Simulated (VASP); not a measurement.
# Ba2Cd (I4/mmm) in VASP: single point with PBEsol

Aim: the single point of Ba2Cd with PBEsol.

Program: VASP 6.6.1. These are calculated values, not measurements. Logs are shortened: lines on timing, memory, paths and dates and some standing lists are left out, and cuts for length are marked.

**1. The cell of the first run**

Symmetry: I4/mmm, No. 139, tetragonal system. Conventional cell: a = 4.272 Å, b = 4.272 Å, c = 15.200 Å, α = 90.00°, β = 90.00°, γ = 90.00°. Within 4.7 Å of Ba (site symmetry 4mm) lie 4 Cd at 3.61 Å and 5 Ba at 3.95 to 4.27 Å. Cd (site symmetry 4/mmm) has 8 Ba at 3.61 Å and 4 Cd at 4.27 Å within 4.7 Å.

**2. Single point, PBEsol**

INCAR

```
SYSTEM = Ba2Cd
PREC     = Accurate       ! precision mode
ENCUT    = 520            ! plane-wave cutoff, eV
EDIFF    = 1E-7           ! SCF threshold, eV
ISMEAR   = -1             ! smearing method
SIGMA    = 0.05           ! smearing width, eV
LREAL    = .False.        ! projectors in reciprocal space
LASPH    = .True.         ! aspherical terms in the spheres
NELM     = 80             ! most SCF steps
ALGO     = Normal         ! electronic algorithm
ISIF     = 2              ! what is computed and relaxed
LWAVE    = .False.        ! write WAVECAR
LCHARG   = .False.        ! write CHGCAR
GGA      = PS             ! functional
NBANDS   = 23             ! bands
```

KPOINTS

```
Automatic mesh
0
Gamma
  9 9 9
  0 0 0
```

POSCAR

```
Ba2Cd
1.0
   -2.1360000000      2.1360000000      7.6000000000
    2.1360000000     -2.1360000000      7.6000000000
    2.1360000000      2.1360000000     -7.6000000000
Ba Cd
2 1
Direct
    0.3700000000      0.3700000000      0.0000000000
    0.6300000000      0.6300000000      0.0000000000
    0.0000000000      0.0000000000      0.0000000000
```

Potentials or basis: VASP PAW PBE potentials, release 64 (Ba_sv, Cd).

On the command line:

```sh
$ cat potpaw_PBE.64/Ba_sv/POTCAR potpaw_PBE.64/Cd/POTCAR > POTCAR
$ mpirun -np 1 vasp_std > vasp.out
```

OUTCAR:

```text
SYSTEM = Ba2Cd
   PREC = Accurate
   ENCUT = 520
   EDIFF = 1E-7
   ISMEAR = -1
   LREAL = .False.
   LASPH = .True.
   NELM = 80
   ISIF = 2
   GGA = PS

 ion  position               nearest neighbor table
   1  0.370  0.370  0.000-   3 3.61   3 3.61   3 3.61   3 3.61   2 3.95   2 4.74   2 4.74   2 4.74
                             2 4.74
   2  0.630  0.630  0.000-   3 3.61   3 3.61   3 3.61   3 3.61   1 3.95   1 4.74   1 4.74   1 4.74
                             1 4.74
   3  0.000  0.000  0.000-   2 3.61   1 3.61   2 3.61   1 3.61   2 3.61   1 3.61   1 3.61   2 3.61

  LATTYP: Found a body centered tetragonal cell.
 ALAT       =     4.2720000000
 C/A-ratio  =     3.5580524345

  Lattice vectors:

 A1 = (  -2.1360000000,   2.1360000000,   7.6000000000)
 A2 = (   2.1360000000,  -2.1360000000,   7.6000000000)
 A3 = (   2.1360000000,   2.1360000000,  -7.6000000000)

Analysis of symmetry for initial positions (statically):
=====================================================================
 Subroutine PRICEL returns:
 Original cell was already a primitive cell.

 Routine SETGRP: Setting up the symmetry group for a
 body centered tetragonal supercell.

 Subroutine GETGRP returns: Found 16 space group operations
 (whereof 16 operations were pure point group operations)
 out of a pool of 16 trial point group operations.

The static configuration has the point symmetry D_4h.

Analysis of symmetry for dynamics (positions and initial velocities):
=====================================================================
 Subroutine PRICEL returns:
 Original cell was already a primitive cell.

 Routine SETGRP: Setting up the symmetry group for a
 body centered tetragonal supercell.

 Subroutine GETGRP returns: Found 16 space group operations
 (whereof 16 operations were pure point group operations)
 out of a pool of 16 trial point group operations.

The dynamic configuration has the point symmetry D_4h.

 Subroutine INISYM returns: Found 16 space group operations
 (whereof 16 operations are pure point group operations),
 and found     1 'primitive' translations

----------------------------------------------------------------------------------------

                                     Primitive cell

  volume of cell :     138.6999

  direct lattice vectors                    reciprocal lattice vectors
    -2.136000000  2.136000000  7.600000000     0.000000000  0.234082397  0.065789474
     2.136000000 -2.136000000  7.600000000     0.234082397  0.000000000  0.065789474
     2.136000000  2.136000000 -7.600000000     0.234082397  0.234082397  0.000000000

  length of vectors
     8.178324523  8.178324523  8.178324523     0.243151853  0.243151853  0.331042501

  position of ions in fractional coordinates (direct lattice)
     0.370000000  0.370000000  0.000000000
     0.630000000  0.630000000  0.000000000
     0.000000000  0.000000000  0.000000000

  ion indices of the primitive-cell ions
   primitive index   ion index
                 1           1
                 2           2
                 3           3

----------------------------------------------------------------------------------------

 KPOINTS: Automatic mesh

Automatic generation of k-mesh.
 Grid dimensions read from file:
 generate k-points for:    9    9    9

 Generating k-lattice:

  Cartesian coordinates                     Fractional coordinates (reciprocal lattice)
     0.000000000  0.026009155  0.007309942     0.111111111  0.000000000  0.000000000
     0.026009155  0.000000000  0.007309942     0.000000000  0.111111111  0.000000000
     0.026009155  0.026009155  0.000000000     0.000000000  0.000000000  0.111111111

  Length of vectors
     0.027016873  0.027016873  0.036782500

  Shift w.r.t. Gamma in fractional coordinates (k-lattice)
     0.000000000  0.000000000  0.000000000

 Subroutine IBZKPT returns following result:
 ===========================================

 Found     75 irreducible k-points:

 Following reciprocal coordinates:
            Coordinates               Weight
  0.000000  0.000000  0.000000      1.000000
  0.111111  0.000000 -0.000000      8.000000
  0.222222  0.000000 -0.000000      8.000000
  0.333333  0.000000 -0.000000      8.000000
  0.444444  0.000000 -0.000000      8.000000
  0.111111  0.111111 -0.000000      8.000000
[... 16 lines left out ...]
 -0.333333  0.333333  0.000000      4.000000
  0.444444  0.444444 -0.000000      8.000000
 [... further k-points ...]
   k-points           NKPTS =     75   k-points in BZ     NKDIM =     75   number of bands    NBANDS=     23
   number of dos      NEDOS =    301   number of ions     NIONS =      3
   total plane-waves  NPLWV = 262144
   dimension x,y,z NGX =    64 NGY =   64 NGZ =   64
   dimension x,y,z NGXF=   128 NGYF=  128 NGZF=  128
   ions per type =               2   1
   NGX,Y,Z   is equivalent  to a cutoff of  13.01, 13.01, 13.01 a.u.
   NGXF,Y,Z  is equivalent  to a cutoff of  26.02, 26.02, 26.02 a.u.
 SYSTEM =  Ba2Cd
   PREC   = accura    normal or accurate (medium, high low for compatibility)
   ISTART =      0    job   : 0-new  1-cont  2-samecut
   ICHARG =      2    charge: 1-file 2-atom 10-const
   ISPIN  =      1    spin polarized calculation?
   LNONCOLLINEAR =      F non collinear calculations
   LSORBIT =      F    spin-orbit coupling
   LASPH  =      T    aspherical Exc in radial PAW
   ENCUT  =  520.0 eV  38.22 Ry    6.18 a.u.  15.21 15.21 15.21*2*pi/ulx,y,z
   NELM   =     80;   NELMIN=  2; NELMDL= -5     # of ELM steps
   EDIFF  = 0.1E-06   stopping-criterion for ELM
   LREAL  =      F    real-space projection
   EDIFFG = 0.1E-05   stopping-criterion for IOM
   NSW    =      0    number of steps for IOM
   IBRION =     -1    ionic relax: 0-MD 1-quasi-New 2-CG
   NFREE  =      0    steps in history (QN), initial steepest desc. (CG)
   ISIF   =      2    stress and relaxation
   ISYM   =      2    0-nonsym 1-usesym 2-fastsym
   POTIM  = 0.5000    time-step for ionic-motion
   TEBEG  =    0.0;   TEEND  =   0.0 temperature during run
   PSTRESS=    0.0 pullay stress
   NELECT =      32.0000    total number of electrons
   NUPDOWN=      -1.0000    fix difference up-down
   EMIN   =  10.00;   EMAX   =-10.00  energy-range for DOS
   EFERMI =   0.00;   METHOD = LEGACY
   ISMEAR =    -1;   SIGMA  =   0.05  broadening in eV -4-tet -1-fermi 0-gaus
   EFERMI_NEDOS =   21; number of points for ismear=-14 and -15
   IALGO  =     38    algorithm
   IMIX   =      4    mixing-type and parameters
     AMIX     =   0.40;   BMIX     =  1.00
     AMIX_MAG =   1.60;   BMIX_MAG =  1.00
  volume/ion in A,a.u.               =      46.23       312.00
  Fermi-wavevector in a.u.,A,eV,Ry     =   1.004075  1.897427 13.716938  1.008166
  Thomas-Fermi vector in A             =   2.136668
   LORBIT       =      0    0 simple, 1 ext, 2 COOP (PROOUT), +10 PAW based schemes
   GGA     = PS    functional components
   LHFCALC =     F    Hartree Fock is set to
   AEXX    =    0.0000 exact exchange contribution
   IVDW    =     0    specifies the selected vdW correction
   LEPSILON=     F    determine dielectric tensor
   LRPA    =     F    only Hartree local field effects (RPA)
 non-spin polarized calculation
  energy-cutoff  :      520.00
  volume of cell :      138.70
 maximum number of plane-waves:      3759
 NGX is ok and might be reduce to    64
   NGX = 31   NGY = 31   NGZ = 31

 number of electron      32.0000001 magnetization

 Free energy of the ion-electron system (eV)
  ---------------------------------------------------
  ext. energy  EPLUGINS =         0.00000000
  ---------------------------------------------------
  free energy    TOTEN  =        -6.15586083 eV

  energy without entropy =       -6.12954252  energy(sigma->0) =       -6.14270168

 E-fermi :   1.7894     XC(G=0):  -8.2750

 val. band max:        1.7865072885   @ k =  -0.2222   0.2222   0.1111
 cond. band min:       1.8034597386   @ k =  -0.4444   0.4444   0.2222
 fundamental gap:      0.0169524501
 Fermi energy:         1.7893648969

 k-point     1 :       0.0000    0.0000    0.0000
  band No.  band energies     occupation
      1     -26.8415      2.00000
      2     -26.7980      2.00000
      3     -12.3466      2.00000
      4     -11.8271      2.00000
      5     -11.8271      2.00000
      6     -11.8263      2.00000
[... 15 lines left out ...]
     22       4.9923      0.00000
     23       4.9923      0.00000

 k-point     2 :       0.1111    0.0000   -0.0000
  band No.  band energies     occupation
      1     -26.8380      2.00000
      2     -26.7958      2.00000
      3     -12.3316      2.00000
      4     -11.8849      2.00000
      5     -11.8695      2.00000
      6     -11.8288      2.00000
[... 15 lines left out ...]
     22       4.6370      0.00000
     23       5.0080      0.00000

 k-point     3 :       0.2222    0.0000   -0.0000
  band No.  band energies     occupation
      1     -26.8290      2.00000
      2     -26.7905      2.00000
      3     -12.2932      2.00000
      4     -12.0176      2.00000
      5     -11.9764      2.00000
      6     -11.8249      2.00000
[... 15 lines left out ...]
     22       4.7482      0.00000
     23       4.8529      0.00000

 k-point     4 :       0.3333    0.0000   -0.0000
  band No.  band energies     occupation
      1     -26.8184      2.00000
      2     -26.7847      2.00000
      3     -12.2532      2.00000
      4     -12.1609      2.00000
      5     -12.0861      2.00000
      6     -11.8217      2.00000
[... 15 lines left out ...]
     22       4.5859      0.00000
     23       5.2539      0.00000

 k-point     5 :       0.4444    0.0000   -0.0000
  band No.  band energies     occupation
      1     -26.8113      2.00000
      2     -26.7810      2.00000
      3     -12.2523      2.00000
      4     -12.2434      2.00000
      5     -12.1347      2.00000
      6     -11.8343      2.00000
[... 434 lines left out ...]
 k-point    22 :      -0.4444    0.3333   -0.0000
  band No.  band energies     occupation
      1     -26.7938      2.00000
      2     -26.7631      2.00000
      3     -12.2146      2.00000
      4     -12.1680      2.00000
      5     -12.1469      2.00000
      6     -12.0861      2.00000
[... 15 lines left out ...]
     22       5.0240      0.00000
     23       5.1595      0.00000

 k-point    23 :      -0.3333    0.3333    0.0000
  band No.  band energies     occupation
      1     -26.8002      2.00000
      2     -26.7673      2.00000
      3     -12.2128      2.00000
      4     -12.1312      2.00000
      5     -12.0874      2.00000
      6     -12.0745      2.00000
[... 15 lines left out ...]
     22       5.0148      0.00000
     23       5.0294      0.00000

 k-point    24 :       0.4444    0.4444   -0.0000
  band No.  band energies     occupation
      1     -26.7879      2.00000
      2     -26.7586      2.00000
      3     -12.2038      2.00000
      4     -12.1726      2.00000
      5     -12.1632      2.00000
      6     -12.1348      2.00000
[... 15 lines left out ...]
     22       5.5239      0.00000
     23       5.6526      0.00000

 [... further k-points ...]
[... 5 lines left out ...]
  --------------------------------------------------------------------------------------
  -------------------------------------------------------------------------------------
  Total       -0.5909790     -0.5909790     -0.4762930      0.0000000      0.0000000      0.0000000
  in kB       -6.8266335     -6.8266335     -5.5018490      0.0000000      0.0000000      0.0000000
  external PRESSURE =      -6.3850386 kB  Pullay stress =       0.0000000 kB

 VOLUME and BASIS-vectors are now :
 -----------------------------------------------------------------------------
  energy-cutoff  :      520.00
  volume of cell :      138.70
      direct lattice vectors                 reciprocal lattice vectors
    -2.136000000  2.136000000  7.600000000     0.000000000  0.234082397  0.065789474
     2.136000000 -2.136000000  7.600000000     0.234082397  0.000000000  0.065789474
     2.136000000  2.136000000 -7.600000000     0.234082397  0.234082397  0.000000000

 POSITION                                       TOTAL-FORCE (eV/Angst)
 -----------------------------------------------------------------------------------
      0.00000      0.00000      5.62400        -0.000000     -0.000000     -0.037304
      0.00000      0.00000      9.57600        -0.000000     -0.000000      0.037304
      0.00000      0.00000      0.00000         0.000000      0.000000      0.000000
 -----------------------------------------------------------------------------------
    total drift:                               -0.000000      0.000000     -0.000000

  FREE ENERGIE OF THE ION-ELECTRON SYSTEM (eV)
  ---------------------------------------------------
  free  energy   TOTEN  =        -6.1558608346 eV

  energy  without entropy=       -6.1295425244  energy(sigma->0) =       -6.14270168
```

It took 13 min on 1 thread of Intel Xeon Platinum 8488C (Sapphire Rapids), shared host; peak memory 0.67 GiB.

What came out:

```yaml
Free_energy: -6.1559 eV
Pressure: -0.6 GPa
Largest_force: 0.037 eV/Å
Band_gap_on_the_k_mesh: zero (band 16 reaches 2.24 eV, above the bottom of band 17 at 1.14 eV)
```

Forces in eV/Å, atoms in the order of the input:
```
Ba   0.000  0.000 -0.037
Ba   0.000  0.000  0.037
Cd   0.000  0.000  0.000
```

Stress tensor (GPa, compression positive):
```
-0.68  0.00  0.00
 0.00 -0.68  0.00
 0.00  0.00 -0.55
```

Levels at points of the mesh, in eV from the Fermi level:
| k point | band 13 | band 14 | band 15 | band 16 | band 17 | band 18 | band 19 | band 20 |
| --- | --- | --- | --- | --- | --- | --- | --- | --- |
| (0.00, 0.00, 0.00) | -8.42 | -4.57 | -1.34 | -0.33 | 0.61 | 0.82 | 1.26 | 2.03 |

Caveat: the PAW data sets were made with another functional, which shifts forces and pressure a little; spin-orbit coupling is left out, which moves the levels of the heavy elements.
